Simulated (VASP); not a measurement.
# Si32CO in VASP: single point with PBE+D3(BJ)

Aim: the single point of Si32CO with PBE+D3(BJ).

All numbers are computed with VASP 6.6.1; they aren't measurements. Logs are shortened: lines on timing, memory, paths and dates and some standing lists are left out, and cuts for length are marked.

### 1 The cell of the first run

The cell holds a slab with vacuum, 34 atoms: a = 7.631 Å, b = 7.631 Å, c = 29.037 Å, α = 90.00°, β = 90.00°, γ = 120.00°.

### 2 Single point, PBE+D3(BJ)

INCAR reads:

```
SYSTEM = Si32CO
PREC = Accurate ; ENCUT = 520
EDIFF = 1E-6 ; ISMEAR = 0
SIGMA = 0.05 ; LREAL = Auto
LASPH = .True. ; NELM = 120
ALGO = Normal ; ISIF = 2
LWAVE = .False. ; LCHARG = .True.
LDIPOL = .True. ; IDIPOL = 3
DIPOL = 0.5 0.5 0.332 ; GGA = PE
IVDW = 12 ; LELF = .True.
LVHAR = .True. ; LVACPOTAV = .True.
NBANDS = 92 ; GGA_COMPAT = .False.
NELMDL = -8
```

KPOINTS reads:

```
Automatic mesh
0
Gamma
  6 6 1
  0 0 0
```

POSCAR reads:

```
Si32CO
1.0
    7.6310340344      0.0000000000      0.0000000000
   -3.8155170172      6.6086693309      0.0000000000
    0.0000000000      0.0000000000     29.0374811741
Si O C
32 1 1
Direct
    0.3333333333      0.1666666667      0.1377529950
    0.3333333333      0.6666666667      0.1377529950
    0.8333333333      0.1666666667      0.1377529950
    0.8333333333      0.6666666667      0.1377529950
    0.1666666667      0.3333333333      0.1651887593
    0.1666666667      0.8333333333      0.1651887593
    0.6666666667      0.3333333333      0.1651887593
    0.6666666667      0.8333333333      0.1651887593
    0.1666666667      0.3333333333      0.2464562213
    0.1666666667      0.8333333333      0.2464562213
    0.6666666667      0.3333333333      0.2464562213
    0.6666666667      0.8333333333      0.2464562213
    0.3333333333      0.1666666667      0.2738919855
    0.3333333333      0.6666666667      0.2738919855
    0.8333333333      0.1666666667      0.2738919855
    0.8333333333      0.6666666667      0.2738919855
    0.3333333333      0.1666666667      0.3550179484
    0.3333333333      0.6666666667      0.3550179484
    0.8333333333      0.1666666667      0.3550179484
    0.8333333333      0.6666666667      0.3550179484
    0.1666666667      0.3333333333      0.3820480164
    0.1666666667      0.8333333333      0.3820480164
    0.6666666667      0.3333333333      0.3820480164
    0.6666666667      0.8333333333      0.3820480164
    0.1666666667      0.3333333333      0.4649561714
    0.1666666667      0.8333333333      0.4649561714
    0.6666666667      0.3333333333      0.4649561714
    0.6666666667      0.8333333333      0.4649561714
    0.3333333333      0.1666666667      0.4885920059
    0.3333333333      0.6666666667      0.4885920059
    0.8333333333      0.1666666667      0.4885920059
    0.8333333333      0.6666666667      0.4885920059
    0.5000000000      0.5000000000      0.5953505771
    0.5000000000      0.5000000000      0.6349545632
```

Potentials or basis: VASP PAW PBE potentials, release 64 (Si, O, C).

Run with:

```bash
$ cat potpaw_PBE.64/Si/POTCAR potpaw_PBE.64/O/POTCAR potpaw_PBE.64/C/POTCAR > POTCAR
$ mpirun -np 1 vasp_std > vasp.out
```

OUTCAR:

```text
SYSTEM = Si32CO
   PREC = Accurate
   ENCUT = 520
   EDIFF = 1E-6
   ISMEAR = 0
   LREAL = Auto
   LASPH = .True.
   NELM = 120
   ISIF = 2
   GGA = PE
   IVDW = 12
   NELMDL = -8
 IVDW          = 12

 ion  position               nearest neighbor table
   1  0.333  0.167  0.138-   5 2.34   6 2.34   7 2.34
   2  0.333  0.667  0.138-   6 2.34   5 2.34   8 2.34
   3  0.833  0.167  0.138-   7 2.34   8 2.34   5 2.34
   4  0.833  0.667  0.138-   8 2.34   7 2.34   6 2.34
   5  0.167  0.333  0.165-   1 2.34   2 2.34   3 2.34   9 2.36
   6  0.167  0.833  0.165-   2 2.34   1 2.34   4 2.34  10 2.36
   7  0.667  0.333  0.165-   3 2.34   4 2.34   1 2.34  11 2.36
   8  0.667  0.833  0.165-   4 2.34   3 2.34   2 2.34  12 2.36
   9  0.167  0.333  0.246-  13 2.34  14 2.34  15 2.34   5 2.36
  10  0.167  0.833  0.246-  14 2.34  13 2.34  16 2.34   6 2.36
[... 16 lines left out ...]
  27  0.667  0.333  0.465-  31 2.31  32 2.31  29 2.31  23 2.41
  28  0.667  0.833  0.465-  32 2.31  31 2.31  30 2.31  24 2.41
  29  0.333  0.167  0.489-  25 2.31  26 2.31  27 2.31
  30  0.333  0.667  0.489-  26 2.31  25 2.31  28 2.31
  31  0.833  0.167  0.489-  27 2.31  28 2.31  25 2.31
  32  0.833  0.667  0.489-  28 2.31  27 2.31  26 2.31
  33  0.500  0.500  0.595-  34 1.15
  34  0.500  0.500  0.635-  33 1.15

  LATTYP: Found a hexagonal cell.
 ALAT       =     7.6310340344
 C/A-ratio  =     3.8051830254

  Lattice vectors:

 A1 = (   7.6310340344,   0.0000000000,   0.0000000000)
 A2 = (  -3.8155170172,   6.6086693309,   0.0000000000)
 A3 = (   0.0000000000,   0.0000000000,  29.0374811741)

Analysis of symmetry for initial positions (statically):
=====================================================================
 Subroutine PRICEL returns:
 Original cell was already a primitive cell.

 Routine SETGRP: Setting up the symmetry group for a
 hexagonal supercell.

 Subroutine GETGRP returns: Found  6 space group operations
 (whereof  2 operations were pure point group operations)
 out of a pool of 24 trial point group operations.

The static configuration has the point symmetry C_1h.
 The point group associated with its full space group is C_3v.

Analysis of symmetry for dynamics (positions and initial velocities):
=====================================================================
 Subroutine PRICEL returns:
 Original cell was already a primitive cell.

 Routine SETGRP: Setting up the symmetry group for a
 hexagonal supercell.

 Subroutine GETGRP returns: Found  6 space group operations
 (whereof  2 operations were pure point group operations)
 out of a pool of 24 trial point group operations.

The dynamic configuration has the point symmetry C_1h.
 The point group associated with its full space group is C_3v.

 Subroutine INISYM returns: Found  6 space group operations
 (whereof  2 operations are pure point group operations),
 and found     1 'primitive' translations

----------------------------------------------------------------------------------------

                                     Primitive cell

  volume of cell :    1464.3886

  direct lattice vectors                    reciprocal lattice vectors
     7.631034034  0.000000000  0.000000000     0.131043840  0.075658196  0.000000000
    -3.815517017  6.608669331  0.000000000     0.000000000  0.151316392  0.000000000
     0.000000000  0.000000000 29.037481174     0.000000000  0.000000000  0.034438249

  length of vectors
     7.631034034  7.631034034 29.037481174     0.151316392  0.151316392  0.034438249

  position of ions in fractional coordinates (direct lattice)
     0.333333333  0.166666667  0.137752995
     0.333333333  0.666666667  0.137752995
     0.833333333  0.166666667  0.137752995
     0.833333333  0.666666667  0.137752995
     0.166666667  0.333333333  0.165188759
     0.166666667  0.833333333  0.165188759
[... 26 lines left out ...]
     0.500000000  0.500000000  0.595350577
     0.500000000  0.500000000  0.634954563

  ion indices of the primitive-cell ions
   primitive index   ion index
                 1           1
                 2           2
                 3           3
                 4           4
                 5           5
                 6           6
[... 26 lines left out ...]
                33          33
                34          34

----------------------------------------------------------------------------------------

 KPOINTS: Automatic mesh

Automatic generation of k-mesh.
 Grid dimensions read from file:
 generate k-points for:    6    6    1

 Generating k-lattice:

  Cartesian coordinates                     Fractional coordinates (reciprocal lattice)
     0.021840640  0.012609699  0.000000000     0.166666667  0.000000000  0.000000000
     0.000000000  0.025219399  0.000000000     0.000000000  0.166666667  0.000000000
     0.000000000  0.000000000  0.034438249     0.000000000  0.000000000  1.000000000

  Length of vectors
     0.025219399  0.025219399  0.034438249

  Shift w.r.t. Gamma in fractional coordinates (k-lattice)
     0.000000000  0.000000000  0.000000000

 Subroutine IBZKPT returns following result:
 ===========================================

 Found      7 irreducible k-points:

 Following reciprocal coordinates:
            Coordinates               Weight
  0.000000  0.000000  0.000000      1.000000
  0.166667 -0.000000  0.000000      6.000000
  0.333333  0.000000  0.000000      6.000000
  0.500000  0.000000  0.000000      3.000000
  0.166667  0.166667  0.000000      6.000000
  0.333333  0.166667  0.000000     12.000000
  0.333333  0.333333  0.000000      2.000000
   k-points           NKPTS =      7   k-points in BZ     NKDIM =      7   number of bands    NBANDS=     92
   number of dos      NEDOS =    301   number of ions     NIONS =     34
   total plane-waves  NPLWV = 777600
   dimension x,y,z NGX =    60 NGY =   60 NGZ =  216
   dimension x,y,z NGXF=   120 NGYF=  120 NGZF=  432
   ions per type =              32   1   1
   NGX,Y,Z   is equivalent  to a cutoff of  13.07, 13.07, 12.37 a.u.
   NGXF,Y,Z  is equivalent  to a cutoff of  26.14, 26.14, 24.73 a.u.
 SYSTEM =  Si32CO
   PREC   = accura    normal or accurate (medium, high low for compatibility)
   ISTART =      0    job   : 0-new  1-cont  2-samecut
   ICHARG =      2    charge: 1-file 2-atom 10-const
   ISPIN  =      1    spin polarized calculation?
   LNONCOLLINEAR =      F non collinear calculations
   LSORBIT =      F    spin-orbit coupling
   LASPH  =      T    aspherical Exc in radial PAW
   ENCUT  =  520.0 eV  38.22 Ry    6.18 a.u.  14.19 14.19 53.99*2*pi/ulx,y,z
   NELM   =    120;   NELMIN=  2; NELMDL= -8     # of ELM steps
   EDIFF  = 0.1E-05   stopping-criterion for ELM
   LREAL  =      T    real-space projection
   EDIFFG = 0.1E-04   stopping-criterion for IOM
   NSW    =      0    number of steps for IOM
   IBRION =     -1    ionic relax: 0-MD 1-quasi-New 2-CG
   NFREE  =      0    steps in history (QN), initial steepest desc. (CG)
   ISIF   =      2    stress and relaxation
   ISYM   =      2    0-nonsym 1-usesym 2-fastsym
   POTIM  = 0.5000    time-step for ionic-motion
   TEBEG  =    0.0;   TEEND  =   0.0 temperature during run
   PSTRESS=    0.0 pullay stress
   NELECT =     138.0000    total number of electrons
   NUPDOWN=      -1.0000    fix difference up-down
   EMIN   =  10.00;   EMAX   =-10.00  energy-range for DOS
   EFERMI =   0.00;   METHOD = LEGACY
   ISMEAR =     0;   SIGMA  =   0.05  broadening in eV -4-tet -1-fermi 0-gaus
   EFERMI_NEDOS =   21; number of points for ismear=-14 and -15
   IALGO  =     38    algorithm
   IMIX   =      4    mixing-type and parameters
     AMIX     =   0.40;   BMIX     =  1.00
     AMIX_MAG =   1.60;   BMIX_MAG =  1.00
  volume/ion in A,a.u.               =      43.07       290.65
  Fermi-wavevector in a.u.,A,eV,Ry     =   0.744988  1.407823  7.551323  0.555007
  Thomas-Fermi vector in A             =   1.840469
   LORBIT       =      0    0 simple, 1 ext, 2 COOP (PROOUT), +10 PAW based schemes
   GGA     = PE    functional components
   LHFCALC =     F    Hartree Fock is set to
   AEXX    =    0.0000 exact exchange contribution
   IVDW    =    12    specifies the selected vdW correction
   LEPSILON=     F    determine dielectric tensor
   LRPA    =     F    only Hartree local field effects (RPA)
 non-spin polarized calculation
 Gauss-broadening in eV      SIGMA  =   0.05
  energy-cutoff  :      520.00
  volume of cell :     1464.39
 maximum number of plane-waves:     39454
 NGX is ok and might be reduce to    60
   NGX = 29   NGY = 29   NGZ =107

 dipolmoment           0.000000      0.000000      0.010325 electrons x Angstroem

 number of electron     138.0000001 magnetization

 dipolmoment           0.000000      0.000000     -0.010666 electrons x Angstroem

 Free energy of the ion-electron system (eV)
  ---------------------------------------------------
  ext. energy  EPLUGINS =         0.00000000
  ---------------------------------------------------
  free energy    TOTEN  =      -177.54558418 eV

  energy without entropy =     -177.51253353  energy(sigma->0) =     -177.52905886

 E-fermi :  -0.0460     XC(G=0):  -4.9051

 val. band max:       -0.0531100443   @ k =   0.3333   0.3333   0.0000
 cond. band min:      -0.0430487159   @ k =   0.5000   0.0000   0.0000
 fundamental gap:      0.0100613284
 Fermi energy:        -0.0460361784

 k-point     1 :       0.0000    0.0000    0.0000
  band No.  band energies     occupation
      1     -24.5884      2.00000
      2     -11.9224      2.00000
      3     -11.3781      2.00000
      4     -10.6477      2.00000
      5      -9.9807      2.00000
      6      -9.7239      2.00000
[... 73 lines left out ...]
     80       1.4399      0.00000
     81       1.7462      0.00000

 k-point     2 :       0.1667   -0.0000    0.0000
  band No.  band energies     occupation
      1     -24.5884      2.00000
      2     -11.8407      2.00000
      3     -11.2965      2.00000
      4     -10.5659      2.00000
      5     -10.0781      2.00000
      6      -9.8979      2.00000
[... 412 lines left out ...]
 k-point     7 :       0.3333    0.3333    0.0000
  band No.  band energies     occupation
      1     -24.5884      2.00000
      2     -10.9686      2.00000
      3     -10.9673      2.00000
      4     -10.9668      2.00000
      5     -10.4280      2.00000
      6     -10.4264      2.00000
[... 73 lines left out ...]
     80       2.6342      0.00000
     81       2.7366      0.00000
 [bands above 81 left out]

------------------------ aborting loop because EDIFF is reached ----------------------------------------

 Edisp (eV)   -9.20307

 E8    (eV) :    -3.8934

  FORCE on cell =-STRESS in cart. coord.  units (eV):
  Direction    XX          YY          ZZ          XY          YZ          ZX
  --------------------------------------------------------------------------------------
  -------------------------------------------------------------------------------------
  Total       2.26681     2.26681    -2.37731     0.00000    -0.00000     0.00000
  in kB       2.48010     2.48010    -2.60099     0.00000    -0.00000     0.00000
  external pressure =        0.79 kB  Pullay stress =        0.00 kB

 VOLUME and BASIS-vectors are now :
 -----------------------------------------------------------------------------
  energy-cutoff  :      520.00
  volume of cell :     1464.39
      direct lattice vectors                 reciprocal lattice vectors
     7.631034034  0.000000000  0.000000000     0.131043840  0.075658196  0.000000000
    -3.815517017  6.608669331  0.000000000     0.000000000  0.151316392  0.000000000
     0.000000000  0.000000000 29.037481174     0.000000000  0.000000000  0.034438249

 POSITION                                       TOTAL-FORCE (eV/Angst)
 -----------------------------------------------------------------------------------
      1.90776      1.10144      4.00000         0.000000      0.001562      0.509010
     -0.00000      4.40578      4.00000         0.001353     -0.000781      0.509010
      5.72328      1.10144      4.00000         0.000000      0.000000      0.508516
      3.81552      4.40578      4.00000        -0.001353     -0.000781      0.509010
      0.00000      2.20289      4.79667         0.002146      0.001239     -0.665924
     -1.90776      5.50722      4.79667         0.000000      0.000000     -0.669435
[... 26 lines left out ...]
      1.90776      3.30433     17.28748         0.000000      0.000000      0.673938
      1.90776      3.30433     18.43748         0.000000      0.000000     -0.725450
 -----------------------------------------------------------------------------------
    total drift:                               -0.000000      0.000000     -0.064685

  FREE ENERGIE OF THE ION-ELECTRON SYSTEM (eV)
  ---------------------------------------------------
  free  energy   TOTEN  =      -186.7486563385 eV

  energy  without entropy=     -186.7156056820  energy(sigma->0) =     -186.73213101

 vacuum level on the upper side and lower side of the slab         4.737         4.774
```

Wall time 1.6 h (1 thread of Intel Xeon 8259CL, shared host); peak memory 1.7 GiB.

What came out:

```
Free energy                : -186.7487 eV
Largest force              : 0.725 eV/Å
Band gap on the k mesh     : zero (bands 69 and 70 overlap by 0.35 eV)
Dispersion energy per atom : -0.271 eV
```

Forces in eV/Å, atoms in the order of the input:
```
Si   0.000  0.002  0.509
Si   0.001 -0.001  0.509
Si   0.000  0.000  0.509
Si  -0.001 -0.001  0.509
Si   0.002  0.001 -0.666
Si   0.000  0.000 -0.669
Si  -0.002  0.001 -0.666
Si   0.000 -0.002 -0.666
Si   0.003  0.002  0.224
Si   0.000  0.000  0.226
Si  -0.003  0.002  0.224
Si   0.000 -0.003  0.224
Si   0.000  0.003 -0.053
Si   0.002 -0.001 -0.053
Si   0.000  0.000 -0.052
Si  -0.002 -0.001 -0.053
Si   0.000  0.000  0.014
Si   0.000  0.000  0.014
Si   0.000  0.000  0.026
Si   0.000  0.000  0.014
Si   0.013  0.008  0.034
Si   0.000  0.000  0.025
Si  -0.013  0.008  0.034
Si   0.000 -0.015  0.034
Si  -0.002 -0.001 -0.004
Si   0.000  0.000 -0.016
Si   0.002 -0.001 -0.004
Si   0.000  0.002 -0.004
Si   0.000 -0.011 -0.051
Si  -0.009  0.005 -0.051
Si   0.000  0.000 -0.017
Si   0.009  0.005 -0.051
O    0.000  0.000  0.674
C    0.000  0.000 -0.725
```

Levels at points of the mesh, in eV from the Fermi level:
```tsv
k point	band 64	band 65	band 66	band 67	band 68	band 69	band 70	band 71	band 72	band 73
(0.00, 0.00, 0.00)	-0.26	-0.26	-0.26	-0.25	-0.24	-0.24	-0.23	0.13	0.13	0.74
(0.50, 0.00, 0.00)	-0.76	-0.76	-0.07	-0.06	0.00	0.01	0.05	0.06	0.21	0.23
```
